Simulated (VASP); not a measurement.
# Si (P6_3/mmc) in VASP: notebook

The runs below take Si through single point, with PBE-based screened hybrid.

All numbers are computed with VASP 6.6.1; they aren't measurements. Logs are shortened: lines on timing, memory, paths and dates and some standing lists are left out, and cuts for length are marked.

## Step 1: The cell of the first run

Symmetry: P6_3/mmc, No. 194, hexagonal system. Conventional cell: a = 3.831 Å, b = 3.831 Å, c = 6.333 Å, α = 90.00°, β = 90.00°, γ = 120.00°. Within 3.1 Å of Si (site symmetry 3m) lie 4 Si at 2.35 to 2.37 Å.

## Step 2: Single point, PBE-based screened hybrid

Contents of POSCAR:

```
Si
1.0
    3.8313174605      0.0000000000      0.0000000000
   -1.9156587303      3.3180182508      0.0000000000
    0.0000000000      0.0000000000      6.3326220002
Si
4
Direct
    0.6666666667      0.3333333333      0.9369905000
    0.3333333333      0.6666666667      0.4369905000
    0.6666666667      0.3333333333      0.5630095000
    0.3333333333      0.6666666667      0.0630095000
```

Contents of INCAR.step1:

```
PREC = Accurate ; ENCUT = 520
EDIFF = 1E-5 ; ISMEAR = -1
SIGMA = 0.05 ; LREAL = False
LASPH = True ; NELM = 100
ALGO = Normal ; ISIF = 2
LWAVE = True ; LCHARG = False
NBANDS = 16 ; GGA = PE
```

Contents of INCAR.step2:

```
PREC = Accurate ; ENCUT = 520
EDIFF = 1E-6 ; ISMEAR = -1
SIGMA = 0.05 ; LREAL = False
LASPH = True ; NELM = 100
ALGO = Normal ; ISIF = 2
LWAVE = False ; LCHARG = False
GGA = PE ; LHFCALC = True
AEXX = 0.25 ; HFSCREEN = 0.4
PRECFOCK = Normal ; NBANDS = 16
ISTART = 1
```

Contents of KPOINTS:

```
regular mesh
0
Gamma
  4 4 2
```

Potentials or basis: VASP PAW PBE potentials, release 64 (Si).

Started as:

```bash
cat potpaw_PBE.64/Si/POTCAR > POTCAR
cp INCAR.step1 INCAR
mpirun -np 1 vasp_std > vasp.out
cp INCAR.step2 INCAR
mpirun -np 1 vasp_std > vasp.out
```

OUTCAR:

```text
PREC = Accurate
   ENCUT = 520
   EDIFF = 1E-6
   ISMEAR = -1
   LREAL = False
   LASPH = True
   NELM = 100
   ISIF = 2
   GGA = PE
   LHFCALC = True
   AEXX = 0.25
   HFSCREEN = 0.4
   PRECFOCK = Normal
   ISTART = 1

 ion  position               nearest neighbor table
   1  0.667  0.333  0.937-   4 2.35   4 2.35   4 2.35   3 2.37
   2  0.333  0.667  0.437-   3 2.35   3 2.35   3 2.35   4 2.37
   3  0.667  0.333  0.563-   2 2.35   2 2.35   2 2.35   1 2.37
   4  0.333  0.667  0.063-   1 2.35   1 2.35   1 2.35   2 2.37

  LATTYP: Found a hexagonal cell.
 ALAT       =     3.8313174605
 C/A-ratio  =     1.6528575524

  Lattice vectors:

 A1 = (   3.8313174605,   0.0000000000,   0.0000000000)
 A2 = (  -1.9156587303,   3.3180182508,   0.0000000000)
 A3 = (   0.0000000000,   0.0000000000,   6.3326220002)

Analysis of symmetry for initial positions (statically):
=====================================================================
 Subroutine PRICEL returns:
 Original cell was already a primitive cell.

 Routine SETGRP: Setting up the symmetry group for a
 hexagonal supercell.

 Subroutine GETGRP returns: Found 24 space group operations
 (whereof 12 operations were pure point group operations)
 out of a pool of 24 trial point group operations.

The static configuration has the point symmetry D_3d.
 The point group associated with its full space group is D_6h.

Analysis of symmetry for dynamics (positions and initial velocities):
=====================================================================
 Subroutine PRICEL returns:
 Original cell was already a primitive cell.

 Routine SETGRP: Setting up the symmetry group for a
 hexagonal supercell.

 Subroutine GETGRP returns: Found 24 space group operations
 (whereof 12 operations were pure point group operations)
 out of a pool of 24 trial point group operations.

The dynamic configuration has the point symmetry D_3d.
 The point group associated with its full space group is D_6h.

 Subroutine INISYM returns: Found 24 space group operations
 (whereof 12 operations are pure point group operations),
 and found     1 'primitive' translations

----------------------------------------------------------------------------------------

                                     Primitive cell

  volume of cell :      80.5027

  direct lattice vectors                    reciprocal lattice vectors
     3.831317461  0.000000000  0.000000000     0.261006823  0.150692360  0.000000000
    -1.915658730  3.318018251  0.000000000     0.000000000  0.301384720  0.000000000
     0.000000000  0.000000000  6.332622000     0.000000000  0.000000000  0.157912473

  length of vectors
     3.831317461  3.831317461  6.332622000     0.301384720  0.301384720  0.157912473

  position of ions in fractional coordinates (direct lattice)
     0.666666667  0.333333333  0.936990500
     0.333333333  0.666666667  0.436990500
     0.666666667  0.333333333  0.563009500
     0.333333333  0.666666667  0.063009500

  ion indices of the primitive-cell ions
   primitive index   ion index
                 1           1
                 2           2
                 3           3
                 4           4

----------------------------------------------------------------------------------------

 KPOINTS: regular mesh

Automatic generation of k-mesh.
 Grid dimensions read from file:
 generate k-points for:    4    4    2

 Generating k-lattice:

  Cartesian coordinates                     Fractional coordinates (reciprocal lattice)
     0.065251706  0.037673090  0.000000000     0.250000000  0.000000000  0.000000000
     0.000000000  0.075346180  0.000000000     0.000000000  0.250000000  0.000000000
     0.000000000  0.000000000  0.078956236     0.000000000  0.000000000  0.500000000

  Length of vectors
     0.075346180  0.075346180  0.078956236

  Shift w.r.t. Gamma in fractional coordinates (k-lattice)
     0.000000000  0.000000000  0.000000000

 Subroutine IBZKPT returns following result:
 ===========================================

 Found      8 irreducible k-points:

 Following reciprocal coordinates:
            Coordinates               Weight
  0.000000  0.000000  0.000000      1.000000
  0.250000  0.000000  0.000000      6.000000
  0.500000  0.000000  0.000000      3.000000
  0.250000  0.250000  0.000000      6.000000
  0.000000  0.000000  0.500000      1.000000
  0.250000  0.000000  0.500000      6.000000
  0.500000  0.000000  0.500000      3.000000
  0.250000  0.250000  0.500000      6.000000
   k-points           NKPTS =      8   k-points in BZ     NKDIM =     32   number of bands    NBANDS=     16
   number of dos      NEDOS =    301   number of ions     NIONS =      4
   total plane-waves  NPLWV =  37632
   dimension x,y,z NGX =    28 NGY =   28 NGZ =   48
   dimension x,y,z NGXF=    56 NGYF=   56 NGZF=   96
   ions per type =               4
   NGX,Y,Z   is equivalent  to a cutoff of  12.15, 12.15, 12.60 a.u.
   NGXF,Y,Z  is equivalent  to a cutoff of  24.30, 24.30, 25.20 a.u.
 SYSTEM =  unknown system
   PREC   = accura    normal or accurate (medium, high low for compatibility)
   ISTART =      1    job   : 0-new  1-cont  2-samecut
   ICHARG =      0    charge: 1-file 2-atom 10-const
   ISPIN  =      1    spin polarized calculation?
   LNONCOLLINEAR =      F non collinear calculations
   LSORBIT =      F    spin-orbit coupling
   LASPH  =      T    aspherical Exc in radial PAW
   ENCUT  =  520.0 eV  38.22 Ry    6.18 a.u.   7.12  7.12 11.77*2*pi/ulx,y,z
   NELM   =    100;   NELMIN=  2; NELMDL=  0     # of ELM steps
   EDIFF  = 0.1E-05   stopping-criterion for ELM
   LREAL  =      F    real-space projection
   EDIFFG = 0.1E-04   stopping-criterion for IOM
   NSW    =      0    number of steps for IOM
   IBRION =     -1    ionic relax: 0-MD 1-quasi-New 2-CG
   NFREE  =      0    steps in history (QN), initial steepest desc. (CG)
   ISIF   =      2    stress and relaxation
   ISYM   =      3    0-nonsym 1-usesym 2-fastsym
   POTIM  = 0.5000    time-step for ionic-motion
   TEBEG  =    0.0;   TEEND  =   0.0 temperature during run
   PSTRESS=    0.0 pullay stress
   NELECT =      16.0000    total number of electrons
   NUPDOWN=      -1.0000    fix difference up-down
   EMIN   =  10.00;   EMAX   =-10.00  energy-range for DOS
   EFERMI =   0.00;   METHOD = LEGACY
   ISMEAR =    -1;   SIGMA  =   0.05  broadening in eV -4-tet -1-fermi 0-gaus
   EFERMI_NEDOS =   21; number of points for ismear=-14 and -15
   IALGO  =     38    algorithm
   IMIX   =      1    mixing-type and parameters
     AMIX     =   0.40;   BMIX     =  1.00
     AMIX_MAG =   1.60;   BMIX_MAG =  1.00
  volume/ion in A,a.u.               =      20.13       135.81
  Fermi-wavevector in a.u.,A,eV,Ry     =   0.955384  1.805414 12.418837  0.912759
  Thomas-Fermi vector in A             =   2.084217
   LORBIT       =      0    0 simple, 1 ext, 2 COOP (PROOUT), +10 PAW based schemes
   GGA     = PE    functional components
   LHFCALC =     T    Hartree Fock is set to
   PRECFOCK=normal    Normal, Fast or Accurate (Low or Medium for compatibility)
   ENCUT4O =  -1.0   cutoff for four orbital integrals eV
   NKREDX  =     1    reduce k-point grid by
   NKREDY  =     1    reduce k-point grid by
   NKREDZ  =     1    reduce k-point grid by
   AEXX    =    0.2500 exact exchange contribution
   HFSCREEN=    0.4000 screening length (either q_TF or 0.3 A-1)
   HFSCREENC=   0.4000 screening length for correlation (either q_TF or 0.3 A-1)
   ENCUTFOCK=  -1.0 apply spherical cutoff to Coloumb kernel
   IVDW    =     0    specifies the selected vdW correction
   LEPSILON=     F    determine dielectric tensor
   LRPA    =     F    only Hartree local field effects (RPA)
 non-spin polarized calculation
  energy-cutoff  :      520.00
  volume of cell :       80.50
 maximum number of plane-waves:      2200
  NGX = 24; NGY = 24; NGZ = 36

 number of electron      15.9999999 magnetization

 Free energy of the ion-electron system (eV)
  ---------------------------------------------------
  ext. energy  EPLUGINS =         0.00000000
  ---------------------------------------------------
  free energy    TOTEN  =       -23.54725449 eV

  energy without entropy =      -23.54716630  energy(sigma->0) =      -23.54721039

 E-fermi :   6.2083     XC(G=0):  -8.0942

 val. band max:        5.8550250904   @ k =   0.0000   0.0000   0.0000
 cond. band min:       6.5819329993   @ k =   0.5000   0.0000   0.0000
 fundamental gap:      0.7269079089
 Fermi energy:         6.2083440755

 k-point     1 :       0.0000    0.0000    0.0000
  band No.  band energies     occupation
      1      -7.3791      2.00000
      2      -4.8750      2.00000
      3      -1.8758      2.00000
      4       4.2297      2.00000
      5       4.2297      2.00000
      6       5.4989      2.00000
[... 8 lines left out ...]
     15      10.5654      0.00000
     16      12.3320      0.00000

 k-point     2 :       0.2500    0.0000    0.0000
  band No.  band energies     occupation
      1      -6.5945      2.00000
      2      -4.0702      2.00000
      3      -1.6983      2.00000
      4       1.1811      2.00000
      5       2.5123      2.00000
      6       3.2372      2.00000
[... 8 lines left out ...]
     15      12.4552      0.00000
     16      12.9699      0.00000

 k-point     3 :       0.5000    0.0000    0.0000
  band No.  band energies     occupation
      1      -4.9864      2.00000
      2      -3.2396      2.00000
      3      -2.3690      2.00000
      4      -0.5483      2.00000
      5       0.9168      2.00000
      6       2.5985      2.00000
[... 8 lines left out ...]
     15      12.8625      0.00000
     16      14.5743      0.00000

 k-point     4 :       0.2500    0.2500    0.0000
  band No.  band energies     occupation
      1      -5.1603      2.00000
      2      -2.7342      2.00000
      3      -2.5712      2.00000
      4       0.1873      2.00000
      5       0.9770      2.00000
      6       1.1978      2.00000
[... 8 lines left out ...]
     15      12.6368      0.00000
     16      12.9699      0.00000

 k-point     5 :       0.0000    0.0000    0.5000
  band No.  band energies     occupation
      1      -6.5128      2.00000
      2      -6.5128      2.00000
      3       1.3735      2.00000
      4       1.3735      2.00000
      5       4.8718      2.00000
      6       4.8718      2.00000
[... 8 lines left out ...]
     15      13.3703      0.00000
     16      13.3703      0.00000

 k-point     6 :       0.2500    0.0000    0.5000
  band No.  band energies     occupation
      1      -5.7368      2.00000
      2      -5.7368      2.00000
      3       0.6065      2.00000
      4       0.6065      2.00000
      5       2.8123      2.00000
      6       2.8123      2.00000
[... 8 lines left out ...]
     15      12.5963      0.00000
     16      12.5963      0.00000

 k-point     7 :       0.5000    0.0000    0.5000
  band No.  band energies     occupation
      1      -4.2229      2.00000
      2      -4.2229      2.00000
      3      -1.9352      2.00000
      4      -1.9352      2.00000
      5       3.2705      2.00000
      6       3.2705      2.00000
[... 8 lines left out ...]
     15      14.5045      0.00000
     16      14.5045      0.00000

 k-point     8 :       0.2500    0.2500    0.5000
  band No.  band energies     occupation
      1      -4.3647      2.00000
      2      -4.3647      2.00000
      3      -1.3318      2.00000
      4      -1.3318      2.00000
      5       1.7530      2.00000
      6       1.7530      2.00000
[... 8 lines left out ...]
     15      11.7724      0.00000
     16      11.7724      0.00000

------------------------ aborting loop because EDIFF is reached ----------------------------------------

  FORCE on cell =-STRESS in cart. coord.  units (eV):
  Direction    XX          YY          ZZ          XY          YZ          ZX
  --------------------------------------------------------------------------------------
  -------------------------------------------------------------------------------------
  Total        0.4276887      0.4276887     -0.1736009     -0.0000000      0.0000000      0.0000000
  in kB        8.5119272      8.5119272     -3.4550327     -0.0000000      0.0000000      0.0000000
  external PRESSURE =       4.5229406 kB  Pullay stress =       0.0000000 kB

 VOLUME and BASIS-vectors are now :
 -----------------------------------------------------------------------------
  energy-cutoff  :      520.00
  volume of cell :       80.50
      direct lattice vectors                 reciprocal lattice vectors
     3.831317461  0.000000000  0.000000000     0.261006823  0.150692360  0.000000000
    -1.915658730  3.318018251  0.000000000     0.000000000  0.301384720  0.000000000
     0.000000000  0.000000000  6.332622000     0.000000000  0.000000000  0.157912473

 POSITION                                       TOTAL-FORCE (eV/Angst)
 -----------------------------------------------------------------------------------
      1.91566      1.10601      5.93361        -0.000000     -0.000000      0.086267
     -0.00000      2.21201      2.76730         0.000000     -0.000000      0.086267
      1.91566      1.10601      3.56533        -0.000000      0.000000     -0.086267
     -0.00000      2.21201      0.39902         0.000000      0.000000     -0.086267
 -----------------------------------------------------------------------------------
    total drift:                               -0.000000      0.000000      0.000000

  FREE ENERGIE OF THE ION-ELECTRON SYSTEM (eV)
  ---------------------------------------------------
  free  energy   TOTEN  =       -23.5472544859 eV

  energy  without entropy=      -23.5471663016  energy(sigma->0) =      -23.54721039
```

Wall time 4.7 min (1 thread of AMD EPYC 7R13 (Zen 3), shared host); peak memory 0.25 GiB.

What came out:

```yaml
Free_energy: -23.5473 eV
Pressure: 0.5 GPa
Largest_force: 0.086 eV/Å
Band_gap_on_the_k_mesh: 0.73 eV, indirect (least direct gap 1.42 eV)
```

Forces on the atoms (eV/Å):
```
Si   0.000  0.000  0.086
Si   0.000  0.000  0.086
Si   0.000  0.000 -0.086
Si   0.000  0.000 -0.086
```

Levels at points of the mesh, in eV from the valence-band top:
| k point | band 4 | band 5 | band 6 | band 7 | band 8 | band 9 | band 10 | band 11 | band 12 | band 13 |
| --- | --- | --- | --- | --- | --- | --- | --- | --- | --- | --- |
| (0.00, 0.00, 0.00) | -1.63 | -1.63 | -0.36 | 0.00 | 0.00 | 1.42 | 2.42 | 2.42 | 2.80 | 4.13 |
| (0.50, 0.00, 0.00) | -6.40 | -4.94 | -3.26 | -3.11 | -1.53 | 0.73 | 2.79 | 3.36 | 3.57 | 5.02 |
| (0.00, 0.00, 0.50) | -4.48 | -0.98 | -0.98 | -0.98 | -0.98 | 2.24 | 2.24 | 3.44 | 3.44 | 3.44 |
| (0.50, 0.00, 0.50) | -7.79 | -2.58 | -2.58 | -2.57 | -2.57 | 1.26 | 1.26 | 2.03 | 2.03 | 6.22 |

Caveat: the k points lie up to 0.50 Å⁻¹ apart; the PAW data sets were made with another functional, which shifts forces and pressure a little.

(Continued in part 2 of 2.)
